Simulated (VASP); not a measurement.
KPt:

```
Pt K
1.0
     3.02643    0.00988   -0.01706
    -1.50466    2.58984   -0.07102
    -0.03038   -0.16362    5.31386
Pt K
1 1
Cartesian
  1.5161 0.8699 -0.0350
  -0.0152 -0.0818 2.6569
```

The cell comes from a database or a generator and needn't be the stable form of this composition.

The cell isn't the ideal one: cell strained at random at fixed volume.

- Program: VASP 6.6.1
- Task: relaxation of cell and atoms
- Functional: PBEsol
- Potentials or basis: VASP PAW PBE potentials, release 64 (Pt, K_sv)
- Cutoff: 600 eV
- k mesh: 10 × 10 × 5
- Occupations: methfessel-paxton, width 0.1 eV
- Spin: no spin polarisation

At the start: pressure -3.7 GPa; volume 20.84 Å³/atom.

Problem. How do energy, volume and symmetry change on relaxing?

Solution. Over 15 steps the energy falls by 23.7 meV/atom and the volume is 19.61 Å³/atom (-5.9 %); space group P-6m2 (No. 187, to 0.05 Å).

Step by step:
```csv
step,energy change (eV),largest force (eV/Å),pressure (GPa),volume (Å³)
1,0.0000,0.0254,-3.66,41.69
2,-0.0419,0.0187,0.74,38.87
3,-0.0421,0.0190,0.45,39.02
4,-0.0446,0.0121,0.08,39.18
5,-0.0447,0.0108,-0.02,39.21
6,-0.0456,0.0065,-0.06,39.24
7,-0.0470,0.0084,-0.19,39.31
8,-0.0472,0.0059,0.22,39.10
9,-0.0473,0.0062,0.16,39.13
10,-0.0474,0.0024,0.03,39.19
11,-0.0474,0.0023,0.03,39.19
12,-0.0474,0.0021,0.01,39.20
13,-0.0474,0.0022,0.02,39.20
14,-0.0474,0.0024,0.02,39.19
15,-0.0474,0.0014,-0.03,39.22
```

Final structure:
```
Pt K
1.0
     2.92448    0.00016   -0.00024
    -1.46211    2.52819   -0.00271
     0.00129    0.00104    5.30475
Pt K
1 1
Direct
  0.66590 0.33160 0.00002
  0.00077 0.00174 0.49998
```

Caveat: the PAW data sets were made with another functional, which shifts forces and pressure a little.

Timing: the PBEsol cell relaxation behind this (2 atoms in its input) took 11 min (wall time) on one MPI rank of Intel Xeon Platinum 8259CL (Skylake/Cascade Lake). The host was shared with other jobs, which can slow a run.
